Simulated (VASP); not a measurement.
CsMgF3:

```xyz
5
Lattice="4.2523 0.0000 0.0000 0.0000 4.2523 0.0000 0.0000 0.0000 4.2523" Properties=species:S:1:pos:R:3 pbc="T T T"
Cs    0.0000    0.0000    0.0000
Mg    2.1262    2.1262    2.1262
F     2.1262    2.1262    0.0000
F     2.1262    0.0000    2.1262
F     0.0000    2.1262    2.1262
```

The cell comes from a database or a generator and needn't be the stable form of this composition.

```yaml
Program: VASP 6.6.1
Task: relaxation of cell and atoms
Functional: r2SCAN
Potentials_or_basis: VASP PAW PBE potentials, release 64 (Cs_sv, Mg, F)
Cutoff: 600 eV
k_mesh: 6 × 6 × 6
Occupations: gaussian, width 0.05 eV
Spin: no spin polarisation
```

At the start: pressure -3.3 GPa; volume 15.38 Å³/atom.

Problem. How do energy, volume and symmetry change on relaxing?

Solution. Over 3 steps the energy falls by 7.9 meV/atom and the volume is 14.64 Å³/atom (-4.8 %); space group Pm-3m (No. 221, to 0.05 Å).

Step by step:
```
step  energy change (eV)  largest force (eV/Å)  pressure (GPa)  volume (Å³)
   1              0.0000                0.0000           -3.26        76.89
   2             -0.0393                0.0000           -0.27        73.46
   3             -0.0396                0.0000            0.00        73.20
```

Final structure:
```
Cs Mg F
1.0
     4.18309    0.00000    0.00000
     0.00000    4.18309    0.00000
     0.00000    0.00000    4.18309
Cs Mg F
1 1 3
Direct
  0.00000 0.00000 0.00000
  0.50000 0.50000 0.50000
  0.50000 0.50000 0.00000
  0.50000 0.00000 0.50000
  0.00000 0.50000 0.50000
```

Caveat: the PAW data sets were made with another functional, which shifts forces and pressure a little.

Time and hardware: the r2SCAN cell relaxation behind this (5 atoms in its input) took 3.3 min of wall time on one MPI rank of Intel Xeon 6975P-C (Granite Rapids). The command was `mpirun -np 1 vasp_std > vasp.out`. The host was shared with other jobs.
